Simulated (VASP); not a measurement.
# ZrPt3 (P1) in VASP: further runs

Runs on ZrPt3. Level: r2SCAN+D4. Tasks: single point.

Everything below comes from runs of VASP 6.6.1. Logs are shortened: lines on timing, memory, paths and dates and some standing lists are left out, and cuts for length are marked.

**1. The cell of the first run**

The typed cell holds 4 atoms: a = 3.999 Å, b = 4.037 Å, c = 4.002 Å, α = 91.07°, β = 90.11°, γ = 90.04°.

**2. Single point, r2SCAN+D4**

POSCAR

```
ZrPt3
1.0
    3.9988100000     -0.0015900000     -0.0038900000
   -0.0015900000      4.0371900000     -0.0377000000
   -0.0038900000     -0.0377000000      4.0020200000
Zr Pt
1 3
Direct
    0.9967300000      0.9861900000      0.0070900000
    0.0297500000      0.4898000000      0.4875100000
    0.4797600000      0.0270100000      0.5122200000
    0.5229460956      0.4460226613      0.0397116634
```

INCAR.step1

```
SYSTEM = ZrPt3
PREC     = Accurate       ! precision mode
ENCUT    = 520            ! plane-wave cutoff, eV
ISMEAR   = -1             ! smearing method
SIGMA    = 0.05           ! smearing width, eV
LREAL    = .False.        ! projectors in reciprocal space
LASPH    = .True.         ! aspherical terms in the spheres
NELM     = 60             ! most SCF steps
NBANDS   = 29             ! bands
GGA      = PE             ! functional
ALGO     = Normal         ! electronic algorithm
EDIFF    = 1E-4           ! SCF threshold, eV
LWAVE    = .True.         ! write WAVECAR
LCHARG   = .False.        ! write CHGCAR
```

INCAR.step2

```
SYSTEM = ZrPt3
PREC     = Accurate       ! precision mode
ENCUT    = 520            ! plane-wave cutoff, eV
EDIFF    = 1E-6           ! SCF threshold, eV
ISMEAR   = -1             ! smearing method
SIGMA    = 0.05           ! smearing width, eV
LREAL    = .False.        ! projectors in reciprocal space
LASPH    = .True.         ! aspherical terms in the spheres
NELM     = 60             ! most SCF steps
ALGO     = Normal         ! electronic algorithm
ISIF     = 2              ! what is computed and relaxed
LWAVE    = .False.        ! write WAVECAR
LCHARG   = .False.        ! write CHGCAR
METAGGA  = R2SCAN         ! meta-GGA
LMIXTAU  = .True.       
IVDW     = 13             ! dispersion correction
VDW_S6   = 1.0          
VDW_S8   = 0.6018749    
VDW_A1   = 0.51559235   
VDW_A2   = 5.77342911   
NBANDS   = 29             ! bands
ISTART   = 1
```

KPOINTS

```
Automatic mesh
0
Gamma
  4 4 4
  0 0 0
```

Potentials or basis: VASP PAW PBE potentials, release 64 (Zr_sv, Pt).

On the command line:

```console
cat potpaw_PBE.64/Zr_sv/POTCAR potpaw_PBE.64/Pt/POTCAR > POTCAR
cp INCAR.step1 INCAR
mpirun -np 1 vasp_std > vasp.out
cp INCAR.step2 INCAR
mpirun -np 1 vasp_std > vasp.out
```

OUTCAR:

```text
SYSTEM = ZrPt3
   PREC = Accurate
   ENCUT = 520
   EDIFF = 1E-6
   ISMEAR = -1
   LREAL = .False.
   LASPH = .True.
   NELM = 60
   ISIF = 2
   METAGGA = R2SCAN
   IVDW = 13
   ISTART = 1

 ion  position               nearest neighbor table
   1  0.997  0.986  0.007-   4 2.66   2 2.77   3 2.78   3 2.80   2 2.81   4 2.81   2 2.86   3 2.87
                             4 2.89   3 2.90   2 2.94   4 3.04
   2  0.030  0.490  0.488-   3 2.60   4 2.67   4 2.71   1 2.77   1 2.81   3 2.82   1 2.86   3 2.89
                             1 2.94   4 2.97   4 3.01   3 3.09
   3  0.480  0.027  0.512-   4 2.57   2 2.60   4 2.69   1 2.78   1 2.80   2 2.82   1 2.87   2 2.89
                             1 2.90   4 2.99   2 3.09   4 3.19
   4  0.523  0.446  0.040-   3 2.57   1 2.66   2 2.67   3 2.69   2 2.71   1 2.81   1 2.89   2 2.97
                             3 2.99   2 3.01   1 3.04   3 3.19

  LATTYP: Found a triclinic cell.
 ALAT       =     5.6802785862
 B/A-ratio  =     0.7039817057
 C/A-ratio  =     1.0101529396
 COS(alpha) =     0.0008033432
 COS(beta)  =     0.5099792140
 COS(gamma) =     0.7034256442

  Lattice vectors:

 A1 = (   3.9972200000,   4.0356000000,  -0.0415900000)
 A2 = (   3.9988100000,  -0.0015900000,  -0.0038900000)
 A3 = (   0.0023000000,   4.0748900000,  -4.0397200000)

Analysis of symmetry for initial positions (statically):
=====================================================================
 Subroutine PRICEL returns:
 Original cell was already a primitive cell.

 Routine SETGRP: Setting up the symmetry group for a
 triclinic supercell.

 Subroutine GETGRP returns: Found  1 space group operations
 (whereof  1 operations were pure point group operations)
 out of a pool of  2 trial point group operations.

The static configuration has the point symmetry C_1 .

Analysis of symmetry for dynamics (positions and initial velocities):
=====================================================================
 Subroutine PRICEL returns:
 Original cell was already a primitive cell.

 Routine SETGRP: Setting up the symmetry group for a
 triclinic supercell.

 Subroutine GETGRP returns: Found  1 space group operations
 (whereof  1 operations were pure point group operations)
 out of a pool of  2 trial point group operations.

The dynamic configuration has the point symmetry C_1 .

 Subroutine INISYM returns: Found  1 space group operations
 (whereof  1 operations are pure point group operations),
 and found     1 'primitive' translations

----------------------------------------------------------------------------------------

                                     Primitive cell

  volume of cell :      64.6027

  direct lattice vectors                    reciprocal lattice vectors
     3.998810000 -0.001590000 -0.003890000     0.250074675  0.000100768  0.000244024
    -0.001590000  4.037190000 -0.037700000     0.000100768  0.247718869  0.002333670
    -0.003890000 -0.037700000  4.002020000     0.000244024  0.002333670  0.249896035

  length of vectors
     3.998812208  4.037366334  4.002199458     0.250074814  0.247729881  0.249907050

  position of ions in fractional coordinates (direct lattice)
     0.996730000  0.986190000  0.007090000
     0.029750000  0.489800000  0.487510000
     0.479760000  0.027010000  0.512220000
     0.522946096  0.446022661  0.039711663

  ion indices of the primitive-cell ions
   primitive index   ion index
                 1           1
                 2           2
                 3           3
                 4           4

----------------------------------------------------------------------------------------

 KPOINTS: Automatic mesh

Automatic generation of k-mesh.
 Grid dimensions read from file:
 generate k-points for:    4    4    4

 Generating k-lattice:

  Cartesian coordinates                     Fractional coordinates (reciprocal lattice)
     0.062518669  0.000025192  0.000061006     0.250000000  0.000000000  0.000000000
     0.000025192  0.061929717  0.000583417     0.000000000  0.250000000 -0.000000000
     0.000061006  0.000583417  0.062474009     0.000000000 -0.000000000  0.250000000

  Length of vectors
     0.062518703  0.061932470  0.062476763

  Shift w.r.t. Gamma in fractional coordinates (k-lattice)
     0.000000000  0.000000000  0.000000000

 Subroutine IBZKPT returns following result:
 ===========================================

 Found     36 irreducible k-points:

 Following reciprocal coordinates:
            Coordinates               Weight
  0.000000  0.000000  0.000000      1.000000
  0.250000  0.000000  0.000000      2.000000
  0.500000  0.000000  0.000000      1.000000
  0.000000  0.250000  0.000000      2.000000
  0.250000  0.250000  0.000000      2.000000
  0.500000  0.250000  0.000000      2.000000
[... 16 lines left out ...]
 -0.000000 -0.250000  0.250000      2.000000
  0.250000 -0.250000  0.250000      2.000000
 [... further k-points ...]
   k-points           NKPTS =     36   k-points in BZ     NKDIM =     36   number of bands    NBANDS=     29
   number of dos      NEDOS =    301   number of ions     NIONS =      4
   total plane-waves  NPLWV =  27000
   dimension x,y,z NGX =    30 NGY =   30 NGZ =   30
   dimension x,y,z NGXF=    60 NGYF=   60 NGZF=   60
   ions per type =               1   3
   NGX,Y,Z   is equivalent  to a cutoff of  12.47, 12.35, 12.46 a.u.
   NGXF,Y,Z  is equivalent  to a cutoff of  24.94, 24.71, 24.92 a.u.
 SYSTEM =  ZrPt3
   PREC   = accura    normal or accurate (medium, high low for compatibility)
   ISTART =      1    job   : 0-new  1-cont  2-samecut
   ICHARG =      0    charge: 1-file 2-atom 10-const
   ISPIN  =      1    spin polarized calculation?
   LNONCOLLINEAR =      F non collinear calculations
   LSORBIT =      F    spin-orbit coupling
   LASPH  =      T    aspherical Exc in radial PAW
   ENCUT  =  520.0 eV  38.22 Ry    6.18 a.u.   7.44  7.51  7.44*2*pi/ulx,y,z
   NELM   =     60;   NELMIN=  2; NELMDL=  0     # of ELM steps
   EDIFF  = 0.1E-05   stopping-criterion for ELM
   LREAL  =      F    real-space projection
   EDIFFG = 0.1E-04   stopping-criterion for IOM
   NSW    =      0    number of steps for IOM
   IBRION =     -1    ionic relax: 0-MD 1-quasi-New 2-CG
   NFREE  =      0    steps in history (QN), initial steepest desc. (CG)
   ISIF   =      2    stress and relaxation
   ISYM   =      2    0-nonsym 1-usesym 2-fastsym
   POTIM  = 0.5000    time-step for ionic-motion
   TEBEG  =    0.0;   TEEND  =   0.0 temperature during run
   PSTRESS=    0.0 pullay stress
   NELECT =      42.0000    total number of electrons
   NUPDOWN=      -1.0000    fix difference up-down
   EMIN   =  10.00;   EMAX   =-10.00  energy-range for DOS
   EFERMI =   0.00;   METHOD = LEGACY
   ISMEAR =    -1;   SIGMA  =   0.05  broadening in eV -4-tet -1-fermi 0-gaus
   EFERMI_NEDOS =   21; number of points for ismear=-14 and -15
   IALGO  =     38    algorithm
   IMIX   =      4    mixing-type and parameters
     AMIX     =   0.40;   BMIX     =  1.00
     AMIX_MAG =   1.60;   BMIX_MAG =  1.00
  volume/ion in A,a.u.               =      16.15       108.99
  Fermi-wavevector in a.u.,A,eV,Ry     =   1.418212  2.680032 27.365733  2.011325
  Thomas-Fermi vector in A             =   2.539361
   LORBIT       =      0    0 simple, 1 ext, 2 COOP (PROOUT), +10 PAW based schemes
   METAGGA = R2SCAN    functional components
   LHFCALC =     F    Hartree Fock is set to
   AEXX    =    0.0000 exact exchange contribution
   IVDW    =    13    specifies the selected vdW correction
   LEPSILON=     F    determine dielectric tensor
   LRPA    =     F    only Hartree local field effects (RPA)
 non-spin polarized calculation
  energy-cutoff  :      520.00
  volume of cell :       64.60
 maximum number of plane-waves:      1757
 NGX is ok and might be reduce to    30
   NGX = 15   NGY = 15   NGZ = 15

 number of electron      42.0000001 magnetization

 Free energy of the ion-electron system (eV)
  ---------------------------------------------------
  ext. energy  EPLUGINS =         0.00000000
  ---------------------------------------------------
  free energy    TOTEN  =      -180.97750387 eV

  energy without entropy =     -180.97498344  energy(sigma->0) =     -180.97624366

 E-fermi :  11.7845     XC(G=0): -14.1044

 val. band max:       11.7681632582   @ k =   0.5000   0.5000   0.5000
 cond. band min:      11.8012389592   @ k =   0.5000   0.5000   0.5000
 fundamental gap:      0.0330757009
 Fermi energy:        11.7845083939

 k-point     1 :       0.0000    0.0000    0.0000
  band No.  band energies     occupation
      1     -39.7776      2.00000
      2     -17.1235      2.00000
      3     -17.1072      2.00000
      4     -17.0965      2.00000
      5       1.5907      2.00000
      6       4.2866      2.00000
[... 21 lines left out ...]
     28      15.8122      0.00000
     29      20.6816      0.00000

 k-point     2 :       0.2500    0.0000    0.0000
  band No.  band energies     occupation
      1     -39.7748      2.00000
      2     -17.1581      2.00000
      3     -17.1294      2.00000
      4     -17.1033      2.00000
      5       2.4267      2.00000
      6       4.6495      2.00000
[... 21 lines left out ...]
     28      17.4386      0.00000
     29      18.3651      0.00000

 k-point     3 :       0.5000    0.0000    0.0000
  band No.  band energies     occupation
      1     -39.7721      2.00000
      2     -17.2083      2.00000
      3     -17.1352      2.00000
      4     -17.1101      2.00000
      5       3.9788      2.00000
      6       4.7815      2.00000
[... 21 lines left out ...]
     28      19.9589      0.00000
     29      20.1763      0.00000

 k-point     4 :       0.0000    0.2500    0.0000
  band No.  band energies     occupation
      1     -39.7750      2.00000
      2     -17.1674      2.00000
      3     -17.1133      2.00000
      4     -17.1066      2.00000
      5       2.3979      2.00000
      6       4.6409      2.00000
[... 597 lines left out ...]
     28      17.5952      0.00000
     29      18.0290      0.00000

 k-point    23 :      -0.0000   -0.2500    0.2500
  band No.  band energies     occupation
      1     -39.7731      2.00000
      2     -17.1608      2.00000
      3     -17.1486      2.00000
      4     -17.1196      2.00000
      5       3.0992      2.00000
      6       5.0260      2.00000
[... 21 lines left out ...]
     28      17.9650      0.00000
     29      19.1958      0.00000

 k-point    24 :       0.2500   -0.2500    0.2500
  band No.  band energies     occupation
      1     -39.7717      2.00000
      2     -17.1651      2.00000
      3     -17.1539      2.00000
      4     -17.1340      2.00000
      5       3.5478      2.00000
      6       4.9933      2.00000
[... 21 lines left out ...]
     28      17.0524      0.00000
     29      19.3541      0.00000

 [... further k-points ...]

------------------------ aborting loop because EDIFF is reached ----------------------------------------

  DFT-D4 for vdW energy calculation

  Edisp (eV):   -0.80424

  FORCE on cell =-STRESS in cart. coord.  units (eV):
  Direction    XX          YY          ZZ          XY          YZ          ZX
  --------------------------------------------------------------------------------------
  -------------------------------------------------------------------------------------
  Total       3.17201     3.40802     3.85108    -1.32438    -0.40296    -0.13345
  in kB      78.66730    84.52041    95.50866   -32.84518    -9.99352    -3.30951
  external pressure =       86.23 kB  Pullay stress =        0.00 kB

 VOLUME and BASIS-vectors are now :
 -----------------------------------------------------------------------------
  energy-cutoff  :      520.00
  volume of cell :       64.60
      direct lattice vectors                 reciprocal lattice vectors
     3.998810000 -0.001590000 -0.003890000     0.250074675  0.000100768  0.000244024
    -0.001590000  4.037190000 -0.037700000     0.000100768  0.247718869  0.002333670
    -0.003890000 -0.037700000  4.002020000     0.000244024  0.002333670  0.249896035

 POSITION                                       TOTAL-FORCE (eV/Angst)
 -----------------------------------------------------------------------------------
      3.98414      3.97958     -0.01268         0.195670     -0.651789     -0.184014
      0.11629      1.95899      1.93244        -1.486868      1.034162      1.532591
      1.91643      0.08897      2.04703         1.513508     -3.055557      0.697401
      2.09030      1.79835      0.14008        -0.222310      2.673184     -2.045979
 -----------------------------------------------------------------------------------
    total drift:                                0.000113     -0.000020      0.000271

  FREE ENERGIE OF THE ION-ELECTRON SYSTEM (eV)
  ---------------------------------------------------
  free  energy   TOTEN  =      -181.7817421158 eV

  energy  without entropy=     -181.7792216885  energy(sigma->0) =     -181.78048190
```

Run time: 1.7 min. Hardware: 1 thread of Intel Xeon 6975P-C (Granite Rapids), shared host; peak memory 0.2 GiB.

What came out:

```yaml
Free_energy: -181.7817 eV
Pressure: 8.6 GPa
Largest_force: 3.480 eV/Å
Band_gap_on_the_k_mesh: zero (bands 21 and 22 overlap by 1.61 eV)
Dispersion_energy_per_atom: -0.201 eV
```

Forces in eV/Å, atoms in the order of the input:
```
Zr   0.196 -0.652 -0.184
Pt  -1.487  1.034  1.533
Pt   1.514 -3.056  0.697
Pt  -0.222  2.673 -2.046
```

Levels at points of the mesh, in eV from the Fermi level:
```
           k point  band 17  band 18  band 19  band 20  band 21  band 22  band 23  band 24  band 25  band 26
(0.00, 0.00, 0.00)    -1.18    -0.71    -0.54    -0.51     1.59     1.70     2.01     2.66     2.73     3.90
(0.50, 0.00, 0.00)    -3.05    -2.89    -2.35    -1.89    -1.01     0.38     0.85     1.55     2.06     3.83
(0.00, 0.50, 0.00)    -2.93    -2.89    -2.20    -1.86    -0.68     0.37     0.60     1.55     1.92     3.88
(0.50, 0.50, 0.00)    -3.26    -2.99    -2.88    -2.53    -2.12     0.87     0.94     1.11     1.27     1.91
(0.00, 0.00, 0.50)    -2.80    -2.66    -2.30    -1.89    -0.74     0.18     0.75     1.50     1.92     3.76
(0.50, 0.00, 0.50)    -3.32    -3.13    -3.00    -2.39    -1.95     0.73     0.88     1.25     1.40     1.97
(0.00, 0.50, 0.50)    -3.32    -3.25    -2.94    -2.41    -2.28     0.63     0.91     1.23     1.39     2.04
(0.50, 0.50, 0.50)    -1.36    -1.19    -1.18    -0.68    -0.18    -0.02     0.02     1.40     1.53     1.61
```

Caveat: the k points lie up to 0.39 Å⁻¹ apart, too coarse for converged energies and pressures of a metal; the PAW data sets were made with another functional, which shifts forces and pressure a little; spin-orbit coupling is left out, which moves the levels of the heavy elements.

(Part 1 of 2 ends here.)
